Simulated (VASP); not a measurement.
# CaCd2Au4 (I4/mmm) in VASP: a series of runs

The runs below take CaCd2Au4 through single point, with PBEsol.

Everything below comes from runs of VASP 6.6.1. Logs are shortened: lines on timing, memory, paths and dates and some standing lists are left out, and cuts for length are marked.

### Step 1. The cell of the first run

It takes space group I4/mmm (No. 139, tetragonal). Conventional cell: a = 7.172 Å, b = 7.172 Å, c = 5.552 Å, α = 90.00°, β = 90.00°, γ = 90.00°. Ca (site symmetry 4/mmm) has 12 Au at 3.08 to 3.42 Å and 8 Cd at 3.85 Å within 4.1 Å. Cd (site symmetry -4m2) has 2 Cd at 2.78 Å and 8 Au at 2.94 Å and 4 Ca at 3.85 Å within 3.9 Å. Au (site symmetry m2m) has 4 Au at 2.82 to 2.98 Å and 4 Cd at 2.94 Å and 3 Ca at 3.08 to 3.42 Å within 3.7 Å.

### Step 2. Single point, PBEsol

INCAR

```
SYSTEM = CaCd2Au4
PREC     = Accurate       ! precision mode
ENCUT    = 520            ! plane-wave cutoff, eV
EDIFF    = 1E-7           ! SCF threshold, eV
ISMEAR   = 0              ! smearing method
SIGMA    = 0.1            ! smearing width, eV
LREAL    = .False.        ! projectors in reciprocal space
LASPH    = .True.         ! aspherical terms in the spheres
NELM     = 80             ! most SCF steps
ALGO     = Normal         ! electronic algorithm
ISIF     = 2              ! what is computed and relaxed
LWAVE    = .False.        ! write WAVECAR
LCHARG   = .False.        ! write CHGCAR
GGA      = PS             ! functional
NBANDS   = 48             ! bands
```

KPOINTS

```
regular mesh
0
Gamma
  6 6 6
  0 0 0
```

POSCAR

```
CaCd2Au4
1.0
   -3.5860420000      3.5860420000      2.7762240000
    3.5860420000     -3.5860420000      2.7762240000
    3.5860420000      3.5860420000     -2.7762240000
Ca Cd Au
1 2 4
Direct
    0.0000000000      0.0000000000      0.0000000000
    0.2500000000      0.7500000000      0.5000000000
    0.7500000000      0.2500000000      0.5000000000
    0.3036540000      0.3036540000      0.6073080000
    0.6963460000      0.6963460000      0.3926920000
    0.6963460000      0.3036540000      0.0000000000
    0.3036540000      0.6963460000      0.0000000000
```

Potentials or basis: VASP PAW PBE potentials, release 64 (Ca_sv, Cd, Au).

Run with:

```bash
cat potpaw_PBE.64/Ca_sv/POTCAR potpaw_PBE.64/Cd/POTCAR potpaw_PBE.64/Au/POTCAR > POTCAR
mpirun -np 1 vasp_std > vasp.out
```

OUTCAR:

```text
SYSTEM = CaCd2Au4
   PREC = Accurate
   ENCUT = 520
   EDIFF = 1E-7
   ISMEAR = 0
   LREAL = .False.
   LASPH = .True.
   NELM = 80
   ISIF = 2
   GGA = PS

 ion  position               nearest neighbor table
   1  0.000  0.000  0.000-   4 3.08   6 3.08   7 3.08   5 3.08
   2  0.250  0.750  0.500-   3 2.78   3 2.78   4 2.94   4 2.94   5 2.94   7 2.94   7 2.94   5 2.94
                             6 2.94   6 2.94
   3  0.750  0.250  0.500-   2 2.78   2 2.78   4 2.94   4 2.94   5 2.94   6 2.94   6 2.94   5 2.94
                             7 2.94   7 2.94
   4  0.304  0.304  0.607-   6 2.82   7 2.82   2 2.94   3 2.94   2 2.94   3 2.94   5 2.98   5 2.98
                             1 3.08
   5  0.696  0.696  0.393-   6 2.82   7 2.82   2 2.94   3 2.94   2 2.94   3 2.94   4 2.98   4 2.98
                             1 3.08
   6  0.696  0.304  0.000-   4 2.82   5 2.82   2 2.94   3 2.94   3 2.94   2 2.94   7 2.98   7 2.98
                             1 3.08
   7  0.304  0.696  0.000-   4 2.82   5 2.82   3 2.94   2 2.94   2 2.94   3 2.94   6 2.98   6 2.98
                             1 3.08

  LATTYP: Found a body centered tetragonal cell.
 ALAT       =     7.1720840000
 C/A-ratio  =     0.7741749818

  Lattice vectors:

 A1 = (  -3.5860420000,   3.5860420000,   2.7762240000)
 A2 = (   3.5860420000,  -3.5860420000,   2.7762240000)
 A3 = (   3.5860420000,   3.5860420000,  -2.7762240000)

Analysis of symmetry for initial positions (statically):
=====================================================================
 Subroutine PRICEL returns:
 Original cell was already a primitive cell.

 Routine SETGRP: Setting up the symmetry group for a
 body centered tetragonal supercell.

 Subroutine GETGRP returns: Found 16 space group operations
 (whereof 16 operations were pure point group operations)
 out of a pool of 16 trial point group operations.

The static configuration has the point symmetry D_4h.

Analysis of symmetry for dynamics (positions and initial velocities):
=====================================================================
 Subroutine PRICEL returns:
 Original cell was already a primitive cell.

 Routine SETGRP: Setting up the symmetry group for a
 body centered tetragonal supercell.

 Subroutine GETGRP returns: Found 16 space group operations
 (whereof 16 operations were pure point group operations)
 out of a pool of 16 trial point group operations.

The dynamic configuration has the point symmetry D_4h.

 Subroutine INISYM returns: Found 16 space group operations
 (whereof 16 operations are pure point group operations),
 and found     1 'primitive' translations

----------------------------------------------------------------------------------------

                                     Primitive cell

  volume of cell :     142.8056

  direct lattice vectors                    reciprocal lattice vectors
    -3.586042000  3.586042000  2.776224000     0.000000000  0.139429488  0.180100741
     3.586042000 -3.586042000  2.776224000     0.139429488  0.000000000  0.180100741
     3.586042000  3.586042000 -2.776224000     0.139429488  0.139429488  0.000000000

  length of vectors
     5.781592700  5.781592700  5.781592700     0.227764921  0.227764921  0.197183073

  position of ions in fractional coordinates (direct lattice)
     0.000000000  0.000000000  0.000000000
     0.250000000  0.750000000  0.500000000
     0.750000000  0.250000000  0.500000000
     0.303654000  0.303654000  0.607308000
     0.696346000  0.696346000  0.392692000
     0.696346000  0.303654000  0.000000000
     0.303654000  0.696346000  0.000000000

  ion indices of the primitive-cell ions
   primitive index   ion index
                 1           1
                 2           2
                 3           3
                 4           4
                 5           5
                 6           6
                 7           7

----------------------------------------------------------------------------------------

 KPOINTS: regular mesh

Automatic generation of k-mesh.
 Grid dimensions read from file:
 generate k-points for:    6    6    6

 Generating k-lattice:

  Cartesian coordinates                     Fractional coordinates (reciprocal lattice)
     0.000000000  0.023238248  0.030016790     0.166666667  0.000000000 -0.000000000
     0.023238248  0.000000000  0.030016790     0.000000000  0.166666667 -0.000000000
     0.023238248  0.023238248  0.000000000     0.000000000  0.000000000  0.166666667

  Length of vectors
     0.037960820  0.037960820  0.032863845

  Shift w.r.t. Gamma in fractional coordinates (k-lattice)
     0.000000000  0.000000000  0.000000000

 Subroutine IBZKPT returns following result:
 ===========================================

 Found     30 irreducible k-points:

 Following reciprocal coordinates:
            Coordinates               Weight
  0.000000  0.000000  0.000000      1.000000
  0.166667  0.000000 -0.000000      8.000000
  0.333333  0.000000 -0.000000      8.000000
  0.500000  0.000000 -0.000000      4.000000
  0.166667  0.166667 -0.000000      8.000000
  0.333333  0.166667 -0.000000     16.000000
[... 16 lines left out ...]
 -0.333333 -0.333333  0.166667      8.000000
 -0.166667 -0.333333  0.166667      8.000000
 [... further k-points ...]
   k-points           NKPTS =     30   k-points in BZ     NKDIM =     30   number of bands    NBANDS=     48
   number of dos      NEDOS =    301   number of ions     NIONS =      7
   total plane-waves  NPLWV = 110592
   dimension x,y,z NGX =    48 NGY =   48 NGZ =   48
   dimension x,y,z NGXF=    96 NGYF=   96 NGZF=   96
   ions per type =               1   2   4
   NGX,Y,Z   is equivalent  to a cutoff of  13.80, 13.80, 13.80 a.u.
   NGXF,Y,Z  is equivalent  to a cutoff of  27.60, 27.60, 27.60 a.u.
 SYSTEM =  CaCd2Au4
   PREC   = accura    normal or accurate (medium, high low for compatibility)
   ISTART =      0    job   : 0-new  1-cont  2-samecut
   ICHARG =      2    charge: 1-file 2-atom 10-const
   ISPIN  =      1    spin polarized calculation?
   LNONCOLLINEAR =      F non collinear calculations
   LSORBIT =      F    spin-orbit coupling
   LASPH  =      T    aspherical Exc in radial PAW
   ENCUT  =  520.0 eV  38.22 Ry    6.18 a.u.  10.75 10.75 10.75*2*pi/ulx,y,z
   NELM   =     80;   NELMIN=  2; NELMDL= -5     # of ELM steps
   EDIFF  = 0.1E-06   stopping-criterion for ELM
   LREAL  =      F    real-space projection
   EDIFFG = 0.1E-05   stopping-criterion for IOM
   NSW    =      0    number of steps for IOM
   IBRION =     -1    ionic relax: 0-MD 1-quasi-New 2-CG
   NFREE  =      0    steps in history (QN), initial steepest desc. (CG)
   ISIF   =      2    stress and relaxation
   ISYM   =      2    0-nonsym 1-usesym 2-fastsym
   POTIM  = 0.5000    time-step for ionic-motion
   TEBEG  =    0.0;   TEEND  =   0.0 temperature during run
   PSTRESS=    0.0 pullay stress
   NELECT =      78.0000    total number of electrons
   NUPDOWN=      -1.0000    fix difference up-down
   EMIN   =  10.00;   EMAX   =-10.00  energy-range for DOS
   EFERMI =   0.00;   METHOD = LEGACY
   ISMEAR =     0;   SIGMA  =   0.10  broadening in eV -4-tet -1-fermi 0-gaus
   EFERMI_NEDOS =   21; number of points for ismear=-14 and -15
   IALGO  =     38    algorithm
   IMIX   =      4    mixing-type and parameters
     AMIX     =   0.40;   BMIX     =  1.00
     AMIX_MAG =   1.60;   BMIX_MAG =  1.00
  volume/ion in A,a.u.               =      20.40       137.67
  Fermi-wavevector in a.u.,A,eV,Ry     =   1.338211  2.528852 24.365434  1.790809
  Thomas-Fermi vector in A             =   2.466699
   LORBIT       =      0    0 simple, 1 ext, 2 COOP (PROOUT), +10 PAW based schemes
   GGA     = PS    functional components
   LHFCALC =     F    Hartree Fock is set to
   AEXX    =    0.0000 exact exchange contribution
   IVDW    =     0    specifies the selected vdW correction
   LEPSILON=     F    determine dielectric tensor
   LRPA    =     F    only Hartree local field effects (RPA)
 non-spin polarized calculation
 Gauss-broadening in eV      SIGMA  =   0.10
  energy-cutoff  :      520.00
  volume of cell :      142.81
 maximum number of plane-waves:      3866
 NGX is ok and might be reduce to    48
   NGX = 21   NGY = 21   NGZ = 21

 number of electron      78.0000010 magnetization

 Free energy of the ion-electron system (eV)
  ---------------------------------------------------
  ext. energy  EPLUGINS =         0.00000000
  ---------------------------------------------------
  free energy    TOTEN  =       -23.28207499 eV

  energy without entropy =      -23.27402343  energy(sigma->0) =      -23.27804921

 E-fermi :   5.8103     XC(G=0): -11.4833

 val. band max:        5.7643860425   @ k =  -0.3333   0.3333   0.0000
 cond. band min:       5.8323373493   @ k =   0.5000   0.0000  -0.0000
 fundamental gap:      0.0679513068
 Fermi energy:         5.8103370780

 k-point     1 :       0.0000    0.0000    0.0000
  band No.  band energies     occupation
      1     -35.2332      2.00000
      2     -16.3323      2.00000
      3     -16.3323      2.00000
      4     -16.3135      2.00000
      5      -4.0404      2.00000
      6      -3.6603      2.00000
[... 40 lines left out ...]
     47       9.4802      0.00000
     48      11.1691      0.00000

 k-point     2 :       0.1667    0.0000   -0.0000
  band No.  band energies     occupation
      1     -35.2332      2.00000
      2     -16.3326      2.00000
      3     -16.3326      2.00000
      4     -16.3139      2.00000
      5      -3.9062      2.00000
      6      -3.5956      2.00000
[... 40 lines left out ...]
     47      10.0231      0.00000
     48      10.3384      0.00000

 k-point     3 :       0.3333    0.0000   -0.0000
  band No.  band energies     occupation
      1     -35.2331      2.00000
      2     -16.3335      2.00000
      3     -16.3332      2.00000
      4     -16.3146      2.00000
      5      -3.5545      2.00000
      6      -3.4110      2.00000
[... 1060 lines left out ...]
     47      10.4624      0.00000
     48      10.9433      0.00000

 k-point    24 :      -0.1667   -0.3333    0.1667
  band No.  band energies     occupation
      1     -35.2331      2.00000
      2     -16.3336      2.00000
      3     -16.3335      2.00000
      4     -16.3150      2.00000
      5      -3.1806      2.00000
      6      -3.1727      2.00000
[... 40 lines left out ...]
     47      10.2277      0.00000
     48      11.0727      0.00000

 [... further k-points ...]

------------------------ aborting loop because EDIFF is reached ----------------------------------------

  FORCE on cell =-STRESS in cart. coord.  units (eV):
  Direction    XX          YY          ZZ          XY          YZ          ZX
  --------------------------------------------------------------------------------------
  -------------------------------------------------------------------------------------
  Total       -2.5502002     -2.5502002     -2.6005277      0.0000000     -0.0000000      0.0000000
  in kB      -28.6114332    -28.6114332    -29.1760728      0.0000000     -0.0000000      0.0000000
  external PRESSURE =     -28.7996464 kB  Pullay stress =       0.0000000 kB

 VOLUME and BASIS-vectors are now :
 -----------------------------------------------------------------------------
  energy-cutoff  :      520.00
  volume of cell :      142.81
      direct lattice vectors                 reciprocal lattice vectors
    -3.586042000  3.586042000  2.776224000     0.000000000  0.139429488  0.180100741
     3.586042000 -3.586042000  2.776224000     0.139429488  0.000000000  0.180100741
     3.586042000  3.586042000 -2.776224000     0.139429488  0.139429488  0.000000000

 POSITION                                       TOTAL-FORCE (eV/Angst)
 -----------------------------------------------------------------------------------
      0.00000      0.00000      0.00000        -0.000000      0.000000      0.000000
      3.58604     -0.00000      1.38811         0.000000      0.000000      0.000000
     -0.00000      3.58604      1.38811         0.000000      0.000000      0.000000
      2.17783      2.17783      0.00000         0.008083      0.008083     -0.000000
      1.40821      1.40821      2.77622        -0.008083     -0.008083      0.000000
     -1.40821      1.40821      2.77622         0.008083     -0.008083      0.000000
      1.40821     -1.40821      2.77622        -0.008083      0.008083      0.000000
 -----------------------------------------------------------------------------------
    total drift:                                0.000000      0.000000     -0.000000

  FREE ENERGIE OF THE ION-ELECTRON SYSTEM (eV)
  ---------------------------------------------------
  free  energy   TOTEN  =       -23.2820749911 eV

  energy  without entropy=      -23.2740234345  energy(sigma->0) =      -23.27804921
```

Run time: 3.4 min. Hardware: 1 thread of Intel Xeon Platinum 8259CL at 2.50GHz (Skylake/Cascade Lake), shared host; peak memory 0.43 GiB.

What came out:

- Free energy: -23.2821 eV
- Pressure: -2.9 GPa
- Largest force: 0.011 eV/Å
- Band gap on the k mesh: zero (bands 39 and 40 overlap by 1.35 eV)

Forces on the atoms (eV/Å):
```
Ca   0.000  0.000  0.000
Cd   0.000  0.000  0.000
Cd   0.000  0.000  0.000
Au   0.008  0.008  0.000
Au  -0.008 -0.008  0.000
Au   0.008 -0.008  0.000
Au  -0.008  0.008  0.000
```

Caveat: the PAW data sets were made with another functional, which shifts forces and pressure a little; spin-orbit coupling is left out, which moves the levels of the heavy elements.

[end of part 1 of 2]
